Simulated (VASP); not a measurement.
# AlH2PbO2F3 (P-1) in VASP: electric field gradients with r2SCAN

Aim: the electric field gradients of AlH2PbO2F3 with r2SCAN.

Program: VASP 6.6.1. These are calculated values, not measurements. Logs are shortened: lines on timing, memory, paths and dates and some standing lists are left out, and cuts for length are marked.

## 1. The cell of the first run

The typed cell holds 18 atoms: a = 5.082 Å, b = 6.397 Å, c = 6.923 Å, α = 74.52°, β = 89.61°, γ = 72.38°.

## 2. Electric field gradients, r2SCAN

File POSCAR:

```
AlH2PbO2F3
1.0
    5.0816230000      0.0000000000      0.0000000000
    1.9360580000      6.0965590000      0.0000000000
    0.0469650000      1.9236710000      6.6506630000
Al H Pb O F
2 4 2 4 6
Direct
    0.8382080000      0.1852590000      0.3259620000
    0.1617920000      0.8147410000      0.6740380000
    0.2660610000      0.1857110000      0.5231060000
    0.7339390000      0.8142890000      0.4768940000
    0.2683780000      0.1441860000      0.1378890000
    0.7316220000      0.8558140000      0.8621110000
    0.2044000000      0.6890150000      0.1934120000
    0.7956000000      0.3109850000      0.8065880000
    0.0991480000      0.1362430000      0.5473440000
    0.9008520000      0.8637570000      0.4526560000
    0.0956540000      0.1031030000      0.1370240000
    0.9043460000      0.8968970000      0.8629760000
    0.5712440000      0.2060350000      0.1369030000
    0.4287560000      0.7939650000      0.8630970000
    0.5553120000      0.2601660000      0.4886530000
    0.4446880000      0.7398340000      0.5113470000
    0.8119740000      0.4855800000      0.2284900000
    0.1880260000      0.5144200000      0.7715100000
```

File INCAR.step1:

```
SYSTEM = AlH2PbO2F3
ALGO     = Normal         ! electronic algorithm
EDIFF    = 1E-4           ! SCF threshold, eV
ENCUT    = 520            ! plane-wave cutoff, eV
GGA      = PE             ! functional
ISMEAR   = -1             ! smearing method
LASPH    = .TRUE.         ! aspherical terms in the spheres
LCHARG   = .FALSE.        ! write CHGCAR
LREAL    = Auto         
LWAVE    = .TRUE.         ! write WAVECAR
NBANDS   = 67             ! bands
NELM     = 100            ! most SCF steps
PREC     = Accurate       ! precision mode
SIGMA    = 0.02           ! smearing width, eV
```

File INCAR.step2:

```
SYSTEM = AlH2PbO2F3
ALGO     = Normal         ! electronic algorithm
EDIFF    = 1E-8           ! SCF threshold, eV
ENCUT    = 520            ! plane-wave cutoff, eV
ISIF     = 2              ! what is computed and relaxed
ISMEAR   = -1             ! smearing method
ISTART   = 1            
LASPH    = .TRUE.         ! aspherical terms in the spheres
LCHARG   = .FALSE.        ! write CHGCAR
LEFG     = .TRUE.       
LMIXTAU  = .TRUE.       
LREAL    = Auto         
LWAVE    = .FALSE.        ! write WAVECAR
METAGGA  = R2SCAN         ! meta-GGA
NBANDS   = 67             ! bands
NELM     = 100            ! most SCF steps
PREC     = Accurate       ! precision mode
SIGMA    = 0.02           ! smearing width, eV
```

File KPOINTS:

```
k-points
0
G
  5 4 4
  0 0 0
```

Potentials or basis: VASP PAW PBE potentials, release 64 (Al, H, Pb_d, O, F).

Command:

```sh
$ cat potpaw_PBE.64/Al/POTCAR potpaw_PBE.64/H/POTCAR potpaw_PBE.64/Pb_d/POTCAR potpaw_PBE.64/O/POTCAR potpaw_PBE.64/F/POTCAR > POTCAR
$ cp INCAR.step1 INCAR
$ mpirun -np 1 vasp_std > vasp.out
$ cp INCAR.step2 INCAR
$ mpirun -np 1 vasp_std > vasp.out
```

OUTCAR:

```text
SYSTEM = AlH2PbO2F3
   EDIFF = 1E-8
   ENCUT = 520
   ISIF = 2
   ISMEAR = -1
   ISTART = 1
   LASPH = .TRUE.
   LREAL = Auto
   METAGGA = R2SCAN
   NELM = 100
   PREC = Accurate

 ion  position               nearest neighbor table
   1  0.838  0.185  0.326-  17 1.82  13 1.84  15 1.85  11 1.90   9 1.93  10 1.94   2 2.96   8 3.46
                             7 3.51   8 3.62   7 3.71
   2  0.162  0.815  0.674-  18 1.82  14 1.84  16 1.85  12 1.90  10 1.93   9 1.94   1 2.96   7 3.46
                             8 3.51   7 3.62   8 3.71
   3  0.266  0.186  0.523-   9 0.99
   4  0.734  0.814  0.477-  10 0.99
   5  0.268  0.144  0.138-  11 0.99
   6  0.732  0.856  0.862-  12 0.99
   7  0.204  0.689  0.193-  11 2.46  12 2.55  14 2.57  10 2.62  16 2.66  17 2.67  17 2.95  15 3.00
                             2 3.46   1 3.51   2 3.62   1 3.71   8 4.09
   8  0.796  0.311  0.807-  12 2.46  11 2.55  13 2.57   9 2.62  15 2.66  18 2.67  18 2.95  16 3.00
                             1 3.46   2 3.51   1 3.62   2 3.71   7 4.09
   9  0.099  0.136  0.547-   3 0.99   1 1.93   2 1.94   8 2.62
  10  0.901  0.864  0.453-   4 0.99   2 1.93   1 1.94   7 2.62
  11  0.096  0.103  0.137-   5 0.99   1 1.90   7 2.46   8 2.55
  12  0.904  0.897  0.863-   6 0.99   2 1.90   8 2.46   7 2.55
  13  0.571  0.206  0.137-   1 1.84   8 2.57
  14  0.429  0.794  0.863-   2 1.84   7 2.57
  15  0.555  0.260  0.489-   1 1.85   8 2.66   7 3.00
  16  0.445  0.740  0.511-   2 1.85   7 2.66   8 3.00
  17  0.812  0.486  0.228-   1 1.82   7 2.67   7 2.95
  18  0.188  0.514  0.772-   2 1.82   8 2.67   8 2.95

  LATTYP: Found a triclinic cell.
 ALAT       =     9.2960141060
 B/A-ratio  =     0.5466453624
 C/A-ratio  =     0.7447752166
 COS(alpha) =     0.0067834767
 COS(beta)  =     0.1873412580
 COS(gamma) =     0.7549129035

  Lattice vectors:

 A1 = (  -7.0176810000,  -6.0965590000,   0.0000000000)
 A2 = (  -5.0816230000,   0.0000000000,   0.0000000000)
 A3 = (  -0.0469650000,  -1.9236710000,  -6.6506630000)

Analysis of symmetry for initial positions (statically):
=====================================================================
 Subroutine PRICEL returns:
[... 1820 lines left out ...]
 [bands above 64 left out]

------------------------ aborting loop because EDIFF is reached ----------------------------------------

  FORCE on cell =-STRESS in cart. coord.  units (eV):
  Direction    XX          YY          ZZ          XY          YZ          ZX
  --------------------------------------------------------------------------------------
  -------------------------------------------------------------------------------------
  Total       -6.1209990     -4.8689563     -5.2585852     -0.3271756      0.0038671     -0.2522862
  in kB      -47.5971257    -37.8611931    -40.8909625     -2.5441304      0.0300710     -1.9617871
  external PRESSURE =     -42.1164271 kB  Pullay stress =       0.0000000 kB

 VOLUME and BASIS-vectors are now :
 -----------------------------------------------------------------------------
  energy-cutoff  :      520.00
  volume of cell :      206.04
      direct lattice vectors                 reciprocal lattice vectors
     5.081623000  0.000000000  0.000000000     0.196787522 -0.062492966  0.016686123
     1.936058000  6.096559000  0.000000000     0.000000000  0.164026954 -0.047443976
     0.046965000  1.923671000  6.650663000     0.000000000  0.000000000  0.150360949

 POSITION                                       TOTAL-FORCE (eV/Angst)
 -----------------------------------------------------------------------------------
      4.63344      1.75649      2.16786        -0.087887      0.120080      0.005711
      2.43121      6.26374      4.48280         0.087887     -0.120080     -0.005711
      1.73614      2.13848      3.47900        -0.311301     -0.130716      0.066976
      5.32851      5.88175      3.17166         0.311301      0.130716     -0.066976
      1.64942      1.14429      0.91705        -0.415320     -0.107744      0.008812
      5.41522      6.87594      5.73361         0.415320      0.107744     -0.008812
[... 10 lines left out ...]
      5.07699      3.39991      1.51961        -0.058357     -0.248570      0.082257
      1.98766      4.62032      5.13105         0.058357      0.248570     -0.082257
 -----------------------------------------------------------------------------------
    total drift:                                0.000000      0.000000     -0.000000

  FREE ENERGIE OF THE ION-ELECTRON SYSTEM (eV)
  ---------------------------------------------------
  free  energy   TOTEN  =      -226.1374362405 eV

  energy  without entropy=     -226.1374362405  energy(sigma->0) =     -226.13743624

 Electric field gradients (V/A^2)
---------------------------------------------------------------------
 ion       V_xx      V_yy      V_zz      V_xy      V_xz      V_yz
---------------------------------------------------------------------
   1       2.377    -0.893    -1.484     1.205     2.823     0.806
   2       2.377    -0.893    -1.484     1.205     2.823     0.806
   3      27.225   -12.788   -14.437    12.154    -7.367    -2.637
   4      27.225   -12.788   -14.437    12.154    -7.367    -2.637
   5      29.593   -13.011   -16.582    12.078    -0.026     0.422
   6      29.593   -13.011   -16.582    12.078    -0.026     0.422
[... 10 lines left out ...]
  17      -4.191    39.821   -35.630    26.731    -5.463   -32.096
  18      -4.191    39.821   -35.630    26.731    -5.463   -32.096
---------------------------------------------------------------------

 Electric field gradients after diagonalization (V/A^2)
 (convention: |V_zz| > |V_xx| > |V_yy|)
----------------------------------------------------------------------
 ion       V_xx      V_yy      V_zz     asymmetry (V_yy - V_xx)/ V_zz
----------------------------------------------------------------------
   1      -2.986    -1.283     4.269       0.399
   2      -2.986    -1.283     4.269       0.399
   3     -16.559   -15.382    31.941       0.037
   4     -16.559   -15.382    31.941       0.037
   5     -16.847   -15.932    32.779       0.028
   6     -16.847   -15.932    32.779       0.028
[... 10 lines left out ...]
  17     -47.898   -14.655    62.553       0.531
  18     -47.898   -14.655    62.553       0.531
----------------------------------------------------------------------

           NMR quadrupolar parameters

 Cq : quadrupolar parameter    Cq=e*Q*V_zz/h
 eta: asymmetry parameters     (V_yy - V_xx)/ V_zz
 Q  : nuclear electric quadrupole moment in mb (millibarn)
----------------------------------------------------------------------
 ion       Cq(MHz)       eta       Q (mb)
----------------------------------------------------------------------
   1       0.010       0.399       1.000
   2       0.010       0.399       1.000
   3       0.077       0.037       1.000
   4       0.077       0.037       1.000
   5       0.079       0.028       1.000
   6       0.079       0.028       1.000
[... 10 lines left out ...]
  17       0.151       0.531       1.000
  18       0.151       0.531       1.000
----------------------------------------------------------------------
```

OSZICAR.step1:

```text
N       E                     dE             d eps       ncg     rms          rms(c)
DAV:   1     0.125466544569E+04    0.12547E+04   -0.51598E+04  5628   0.165E+03
DAV:   2     0.821708094732E+02   -0.11725E+04   -0.10962E+04  6316   0.452E+02
DAV:   3    -0.995596809588E+02   -0.18173E+03   -0.17737E+03  6201   0.202E+02
DAV:   4    -0.110406335405E+03   -0.10847E+02   -0.10750E+02  7261   0.537E+01
DAV:   5    -0.110798370081E+03   -0.39203E+00   -0.39121E+00  7016   0.101E+01    0.199E+01
DAV:   6    -0.994587159972E+02    0.11340E+02   -0.39325E+01  8448   0.299E+01    0.651E+00
DAV:   7    -0.994489382811E+02    0.97777E-02   -0.24865E+00  7208   0.629E+00    0.416E+00
DAV:   8    -0.993943609793E+02    0.54577E-01   -0.48528E-01  7554   0.395E+00    0.103E+00
DAV:   9    -0.993876846465E+02    0.66763E-02   -0.76495E-02  7600   0.161E+00    0.400E-01
DAV:  10    -0.993931276956E+02   -0.54430E-02   -0.41322E-02  6522   0.922E-01    0.245E-01
DAV:  11    -0.993935743044E+02   -0.44661E-03   -0.35132E-03  7808   0.448E-01    0.804E-02
DAV:  12    -0.993941577125E+02   -0.58341E-03   -0.13078E-03  6114   0.182E-01    0.427E-02
DAV:  13    -0.993941521690E+02    0.55435E-05   -0.10349E-04  4632   0.881E-02
   1 F= -.99394152E+02 E0= -.99394152E+02  d E =-.105516E-10
```

It took 28 min on 1 thread of Intel Xeon 6975P-C (Granite Rapids), shared host; peak memory 0.57 GiB.

Results:

```
Free energy                             : -226.1374 eV
Pressure                                : -4.2 GPa
Largest force                           : 0.429 eV/Å
Band gap on the k mesh                  : 5.08 eV (least direct gap 5.29 eV)
Largest electric field gradient by atom : Al +4.3; H +31.9, +32.8 (each value once); Pb -168.9; O +92.7, +90.0 (each value once); F +53.7, +56.5, +62.6 (each value once) V/Å²
```

Forces in eV/Å, atoms in the order of the input:
```
Al  -0.088  0.120  0.006
Al   0.088 -0.120 -0.006
H   -0.311 -0.131  0.067
H    0.311  0.131 -0.067
H   -0.415 -0.108  0.009
H    0.415  0.108 -0.009
Pb  -0.011  0.167 -0.039
Pb   0.011 -0.167  0.039
O    0.153 -0.068 -0.070
O   -0.153  0.068  0.070
O    0.332  0.169  0.189
O   -0.332 -0.169 -0.189
F    0.241  0.067  0.183
F   -0.241 -0.067 -0.183
F    0.258 -0.098 -0.112
F   -0.258  0.098  0.112
F   -0.058 -0.249  0.082
F    0.058  0.249 -0.082
```

Electric field gradients, principal values (V/Å²):
```csv
atom,least,middle,greatest (by size)
1 Al,-1.283,-2.986,4.269
2 Al,-1.283,-2.986,4.269
3 H,-15.382,-16.559,31.941
4 H,-15.382,-16.559,31.941
5 H,-15.932,-16.847,32.779
6 H,-15.932,-16.847,32.779
7 Pb,14.527,154.346,-168.872
8 Pb,14.527,154.346,-168.872
9 O,-33.418,-59.262,92.680
10 O,-33.418,-59.262,92.680
11 O,-37.449,-52.506,89.955
12 O,-37.449,-52.506,89.955
13 F,-9.336,-44.337,53.673
14 F,-9.336,-44.337,53.673
15 F,-11.169,-45.356,56.526
16 F,-11.169,-45.356,56.526
17 F,-14.655,-47.898,62.553
18 F,-14.655,-47.898,62.553
```

Caveat: the cell stands under tension; without QUAD_EFG the Cq values of the log hold for a quadrupole moment of 1 mb, not for the nuclei; the PAW data sets were made with another functional, which shifts forces and pressure a little; spin-orbit coupling is left out, which moves the levels of the heavy elements.
